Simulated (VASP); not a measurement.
# BiPd (P6_3/mmc) in VASP: single point with r2SCAN

Aim: the single point of BiPd with r2SCAN.

Everything below comes from runs of VASP 6.6.1. Logs are shortened: lines on timing, memory, paths and dates and some standing lists are left out, and cuts for length are marked.

## 1. The cell of the first run

It takes space group P6_3/mmc (No. 194, hexagonal). Conventional cell: a = 4.266 Å, b = 4.266 Å, c = 5.739 Å, α = 90.00°, β = 90.00°, γ = 120.00°. Bi (site symmetry -6m2) has 6 Pd at 2.85 Å and 6 Bi at 3.78 Å within 3.8 Å. Pd (site symmetry -3m) has 6 Bi at 2.85 Å and 2 Pd at 2.87 Å within 3.8 Å.

## 2. Single point, r2SCAN

The input, POSCAR:

```
BiPd
1.0
    4.2664546300      0.0000000000      0.0000000000
   -2.1332273100      3.6948606500      0.0000000000
    0.0000000000      0.0000000000      5.7390370700
Bi Pd
2 2
Direct
    0.3333300000      0.6666700000      0.2500000000
    0.6666600000      0.3333300000      0.7500000000
    0.0000000000      0.0000000000      0.0000000000
    0.0000000000      0.0000000000      0.5000000000
```

The input, INCAR.step1:

```
ALGO = Normal
EDIFF = 1E-4
ENCUT = 520
GGA = PE
ISMEAR = -5
LASPH = T
LCHARG = F
LMAXMIX = 4
LREAL = F
LWAVE = T
NBANDS = 33
NELM = 100
PREC = Accurate
SIGMA = 0.1364
```

The input, INCAR.step2:

```
ALGO = Normal
EDIFF = 1E-7
ENCUT = 520
ISIF = 2
ISMEAR = 0
ISTART = 1
LASPH = T
LCHARG = F
LMAXMIX = 4
LMIXTAU = T
LORBIT = 11
LREAL = F
LWAVE = F
METAGGA = R2SCAN
NBANDS = 33
NELM = 100
PREC = Accurate
SIGMA = 0.1364
```

The input, KPOINTS:

```
k-points
0
Gamma
  9 9 6
```

Potentials or basis: VASP PAW PBE potentials, release 64 (Bi_d, Pd).

Started as:

```sh
cat potpaw_PBE.64/Bi_d/POTCAR potpaw_PBE.64/Pd/POTCAR > POTCAR
cp INCAR.step1 INCAR
mpirun -np 1 vasp_std > vasp.out
cp INCAR.step2 INCAR
mpirun -np 1 vasp_std > vasp.out
```

OUTCAR:

```text
EDIFF = 1E-7
   ENCUT = 520
   ISIF = 2
   ISMEAR = 0
   ISTART = 1
   LASPH = T
   LORBIT = 11
   LREAL = F
   METAGGA = R2SCAN
   NELM = 100
   PREC = Accurate

 ion  position               nearest neighbor table
   1  0.333  0.667  0.250-   3 2.85   4 2.85   3 2.85   4 2.85   3 2.85   4 2.85   2 3.78   2 3.78
                             2 3.78   2 3.78   2 3.78   2 3.78
   2  0.667  0.333  0.750-   3 2.85   4 2.85   3 2.85   4 2.85   3 2.85   4 2.85   1 3.78   1 3.78
                             1 3.78   1 3.78   1 3.78   1 3.78
   3  0.000  0.000  0.000-   1 2.85   2 2.85   2 2.85   1 2.85   1 2.85   2 2.85   4 2.87   4 2.87

   4  0.000  0.000  0.500-   1 2.85   2 2.85   2 2.85   1 2.85   1 2.85   2 2.85   3 2.87   3 2.87

  LATTYP: Found a hexagonal cell.
 ALAT       =     4.2664546300
 C/A-ratio  =     1.3451536622

  Lattice vectors:

 A1 = (   4.2664546300,   0.0000000000,   0.0000000000)
 A2 = (  -2.1332273100,   3.6948606500,   0.0000000000)
 A3 = (   0.0000000000,   0.0000000000,   5.7390370700)

Analysis of symmetry for initial positions (statically):
=====================================================================
 Subroutine PRICEL returns:
 Original cell was already a primitive cell.

 Routine SETGRP: Setting up the symmetry group for a
 hexagonal supercell.

 Subroutine GETGRP returns: Found  4 space group operations
 (whereof  2 operations were pure point group operations)
 out of a pool of 24 trial point group operations.

The static configuration has the point symmetry C_2 .
 The point group associated with its full space group is C_2v.

Analysis of symmetry for dynamics (positions and initial velocities):
=====================================================================
 Subroutine PRICEL returns:
 Original cell was already a primitive cell.

 Routine SETGRP: Setting up the symmetry group for a
 hexagonal supercell.

 Subroutine GETGRP returns: Found  4 space group operations
 (whereof  2 operations were pure point group operations)
 out of a pool of 24 trial point group operations.

The dynamic configuration has the point symmetry C_2 .
 The point group associated with its full space group is C_2v.

 Subroutine INISYM returns: Found  4 space group operations
 (whereof  2 operations are pure point group operations),
 and found     1 'primitive' translations

----------------------------------------------------------------------------------------

                                     Primitive cell

  volume of cell :      90.4699

  direct lattice vectors                    reciprocal lattice vectors
     4.266454630  0.000000000  0.000000000     0.234386648  0.135323100  0.000000000
    -2.133227310  3.694860650  0.000000000     0.000000000  0.270646202  0.000000000
     0.000000000  0.000000000  5.739037070     0.000000000  0.000000000  0.174245259

  length of vectors
     4.266454630  4.266456841  5.739037070     0.270646342  0.270646202  0.174245259

  position of ions in fractional coordinates (direct lattice)
     0.333330000  0.666670000  0.250000000
     0.666660000  0.333330000  0.750000000
     0.000000000  0.000000000  0.000000000
     0.000000000  0.000000000  0.500000000

  ion indices of the primitive-cell ions
   primitive index   ion index
                 1           1
                 2           2
                 3           3
                 4           4

----------------------------------------------------------------------------------------

 KPOINTS: k-points

Automatic generation of k-mesh.
 Grid dimensions read from file:
 generate k-points for:    9    9    6

 Generating k-lattice:

  Cartesian coordinates                     Fractional coordinates (reciprocal lattice)
     0.026042961  0.015035900  0.000000000     0.111111111 -0.000000000  0.000000000
     0.000000000  0.030071800  0.000000000     0.000000000  0.111111111  0.000000000
     0.000000000  0.000000000  0.029040876     0.000000000  0.000000000  0.166666667

  Length of vectors
     0.030071816  0.030071800  0.029040876

  Shift w.r.t. Gamma in fractional coordinates (k-lattice)
     0.000000000  0.000000000  0.000000000

 Subroutine IBZKPT returns following result:
 ===========================================

 Found    100 irreducible k-points:

 Following reciprocal coordinates:
            Coordinates               Weight
  0.000000  0.000000  0.000000      1.000000
  0.111111  0.000000  0.000000      4.000000
  0.000000  0.111111  0.000000      2.000000
  0.222222  0.000000  0.000000      4.000000
  0.000000  0.222222  0.000000      2.000000
  0.333333  0.000000  0.000000      4.000000
[... 16 lines left out ...]
 -0.222222 -0.444444  0.000000      4.000000
  0.444444  0.333333  0.000000      4.000000
 [... further k-points ...]
   k-points           NKPTS =    100   k-points in BZ     NKDIM =    100   number of bands    NBANDS=     33
   number of dos      NEDOS =    301   number of ions     NIONS =      4
   total plane-waves  NPLWV =  49152
   dimension x,y,z NGX =    32 NGY =   32 NGZ =   48
   dimension x,y,z NGXF=    64 NGYF=   64 NGZF=   96
   ions per type =               2   2
   NGX,Y,Z   is equivalent  to a cutoff of  12.47, 12.47, 13.90 a.u.
   NGXF,Y,Z  is equivalent  to a cutoff of  24.94, 24.94, 27.81 a.u.
 SYSTEM =  unknown system
   PREC   = accura    normal or accurate (medium, high low for compatibility)
   ISTART =      1    job   : 0-new  1-cont  2-samecut
   ICHARG =      0    charge: 1-file 2-atom 10-const
   ISPIN  =      1    spin polarized calculation?
   LNONCOLLINEAR =      F non collinear calculations
   LSORBIT =      F    spin-orbit coupling
   LASPH  =      T    aspherical Exc in radial PAW
   ENCUT  =  520.0 eV  38.22 Ry    6.18 a.u.   7.93  7.93 10.67*2*pi/ulx,y,z
   NELM   =    100;   NELMIN=  2; NELMDL=  0     # of ELM steps
   EDIFF  = 0.1E-06   stopping-criterion for ELM
   LREAL  =      F    real-space projection
   EDIFFG = 0.1E-05   stopping-criterion for IOM
   NSW    =      0    number of steps for IOM
   IBRION =     -1    ionic relax: 0-MD 1-quasi-New 2-CG
   NFREE  =      0    steps in history (QN), initial steepest desc. (CG)
   ISIF   =      2    stress and relaxation
   ISYM   =      2    0-nonsym 1-usesym 2-fastsym
   POTIM  = 0.5000    time-step for ionic-motion
   TEBEG  =    0.0;   TEEND  =   0.0 temperature during run
   PSTRESS=    0.0 pullay stress
   NELECT =      50.0000    total number of electrons
   NUPDOWN=      -1.0000    fix difference up-down
   EMIN   =  10.00;   EMAX   =-10.00  energy-range for DOS
   EFERMI =   0.00;   METHOD = LEGACY
   ISMEAR =     0;   SIGMA  =   0.14  broadening in eV -4-tet -1-fermi 0-gaus
   EFERMI_NEDOS =   21; number of points for ismear=-14 and -15
   IALGO  =     38    algorithm
   IMIX   =      4    mixing-type and parameters
     AMIX     =   0.40;   BMIX     =  1.00
     AMIX_MAG =   1.60;   BMIX_MAG =  1.00
  volume/ion in A,a.u.               =      22.62       152.63
  Fermi-wavevector in a.u.,A,eV,Ry     =   1.343477  2.538803 24.557553  1.804929
  Thomas-Fermi vector in A             =   2.471547
   LORBIT       =     11    0 simple, 1 ext, 2 COOP (PROOUT), +10 PAW based schemes
   METAGGA = R2SCAN    functional components
   LHFCALC =     F    Hartree Fock is set to
   AEXX    =    0.0000 exact exchange contribution
   IVDW    =     0    specifies the selected vdW correction
   LEPSILON=     F    determine dielectric tensor
   LRPA    =     F    only Hartree local field effects (RPA)
 non-spin polarized calculation
 Gauss-broadening in eV      SIGMA  =   0.14
  energy-cutoff  :      520.00
  volume of cell :       90.47
 maximum number of plane-waves:      2460
   NGX = 15   NGY = 15   NGZ = 21

 number of electron      50.0000011 magnetization

 Free energy of the ion-electron system (eV)
  ---------------------------------------------------
  ext. energy  EPLUGINS =         0.00000000
  ---------------------------------------------------
  free energy    TOTEN  =      -164.09116631 eV

  energy without entropy =     -164.07151848  energy(sigma->0) =     -164.08134239

 E-fermi :   8.5638     XC(G=0): -12.0495

 val. band max:        8.5608363999   @ k =   0.0000   0.0000   0.0000
 cond. band min:       8.5901365498   @ k =   0.4444   0.1111   0.1667
 fundamental gap:      0.0293001499
 Fermi energy:         8.5637604900

 k-point     1 :       0.0000    0.0000    0.0000
  band No.  band energies     occupation
      1     -14.9889      2.00000
      2     -14.9889      2.00000
      3     -14.9439      2.00000
      4     -14.9421      2.00000
      5     -14.9421      2.00000
      6     -14.9347      2.00000
[... 25 lines left out ...]
     32      15.2417      0.00000
     33      17.2705      0.00000

 k-point     2 :       0.1111    0.0000    0.0000
  band No.  band energies     occupation
      1     -14.9889      2.00000
      2     -14.9861      2.00000
      3     -14.9496      2.00000
      4     -14.9405      2.00000
      5     -14.9394      2.00000
      6     -14.9337      2.00000
[... 25 lines left out ...]
     32      15.7244      0.00000
     33      16.2326      0.00000

 k-point     3 :       0.0000    0.1111    0.0000
  band No.  band energies     occupation
      1     -14.9889      2.00000
      2     -14.9862      2.00000
      3     -14.9496      2.00000
      4     -14.9405      2.00000
      5     -14.9394      2.00000
      6     -14.9337      2.00000
[... 25 lines left out ...]
     32      15.7244      0.00000
     33      16.2327      0.00000

 k-point     4 :       0.2222    0.0000    0.0000
  band No.  band energies     occupation
      1     -14.9888      2.00000
      2     -14.9808      2.00000
      3     -14.9562      2.00000
      4     -14.9430      2.00000
      5     -14.9325      2.00000
      6     -14.9264      2.00000
[... 673 lines left out ...]
     32      17.3069      0.00000
     33      18.7036      0.00000

 k-point    23 :      -0.2222   -0.4444    0.0000
  band No.  band energies     occupation
      1     -15.0047      2.00000
      2     -14.9621      2.00000
      3     -14.9554      2.00000
      4     -14.9431      2.00000
      5     -14.9430      2.00000
      6     -14.9306      2.00000
[... 25 lines left out ...]
     32      17.3069      0.00000
     33      18.7036      0.00000

 k-point    24 :       0.4444    0.3333    0.0000
  band No.  band energies     occupation
      1     -15.0047      2.00000
      2     -14.9621      2.00000
      3     -14.9554      2.00000
      4     -14.9431      2.00000
      5     -14.9430      2.00000
      6     -14.9306      2.00000
[... 25 lines left out ...]
     32      17.3068      0.00000
     33      18.7036      0.00000

 [... further k-points ...]
[... 5 lines left out ...]
  --------------------------------------------------------------------------------------
  -------------------------------------------------------------------------------------
  Total        0.1715991      0.1712763      0.1134594      0.0000000      0.0000000      0.0000000
  in kB        3.0389345      3.0332180      2.0093101      0.0000000      0.0000000      0.0000000
  external PRESSURE =       2.6938208 kB  Pullay stress =       0.0000000 kB

 VOLUME and BASIS-vectors are now :
 -----------------------------------------------------------------------------
  energy-cutoff  :      520.00
  volume of cell :       90.47
      direct lattice vectors                 reciprocal lattice vectors
     4.266454630  0.000000000  0.000000000     0.234386648  0.135323100  0.000000000
    -2.133227310  3.694860650  0.000000000     0.000000000  0.270646202  0.000000000
     0.000000000  0.000000000  5.739037070     0.000000000  0.000000000  0.174245259

 POSITION                                       TOTAL-FORCE (eV/Angst)
 -----------------------------------------------------------------------------------
     -0.00002      2.46325      1.43476         0.000105     -0.000077      0.000000
      2.13321      1.23161      4.30428         0.000105      0.000077     -0.000000
      0.00000      0.00000      0.00000        -0.000105      0.000000      0.000000
      0.00000      0.00000      2.86952        -0.000105      0.000000      0.000000
 -----------------------------------------------------------------------------------
    total drift:                                0.000005      0.000000      0.000000

  FREE ENERGIE OF THE ION-ELECTRON SYSTEM (eV)
  ---------------------------------------------------
  free  energy   TOTEN  =      -164.0911663086 eV

  energy  without entropy=     -164.0715184784  energy(sigma->0) =     -164.08134239

 total charge

# of ion       s       p       d       tot
------------------------------------------
    1        1.462   1.373   9.937  12.773
    2        1.462   1.373   9.937  12.773
    3        0.482   0.412   8.622   9.516
    4        0.482   0.412   8.622   9.516
--------------------------------------------------
tot          3.887   3.571  37.118  44.577
```

Run time: 9.5 min. Hardware: 1 thread of Intel Xeon Platinum 8488C (Sapphire Rapids), shared host; peak memory 0.4 GiB.

Results:

```yaml
Free_energy: -164.0912 eV
Pressure: 0.3 GPa
Band_gap_on_the_k_mesh: zero (bands 25 and 26 overlap by 4.03 eV)
Valence_electrons_inside_the_program's_atomic_spheres: Bi 12.77; Pd 9.52
```

Caveat: the PAW data sets were made with another functional, which shifts forces and pressure a little; spin-orbit coupling is left out, which moves the levels of the heavy elements.

The gap in the log of VASP goes by the Fermi energy; the results here count the filled bands.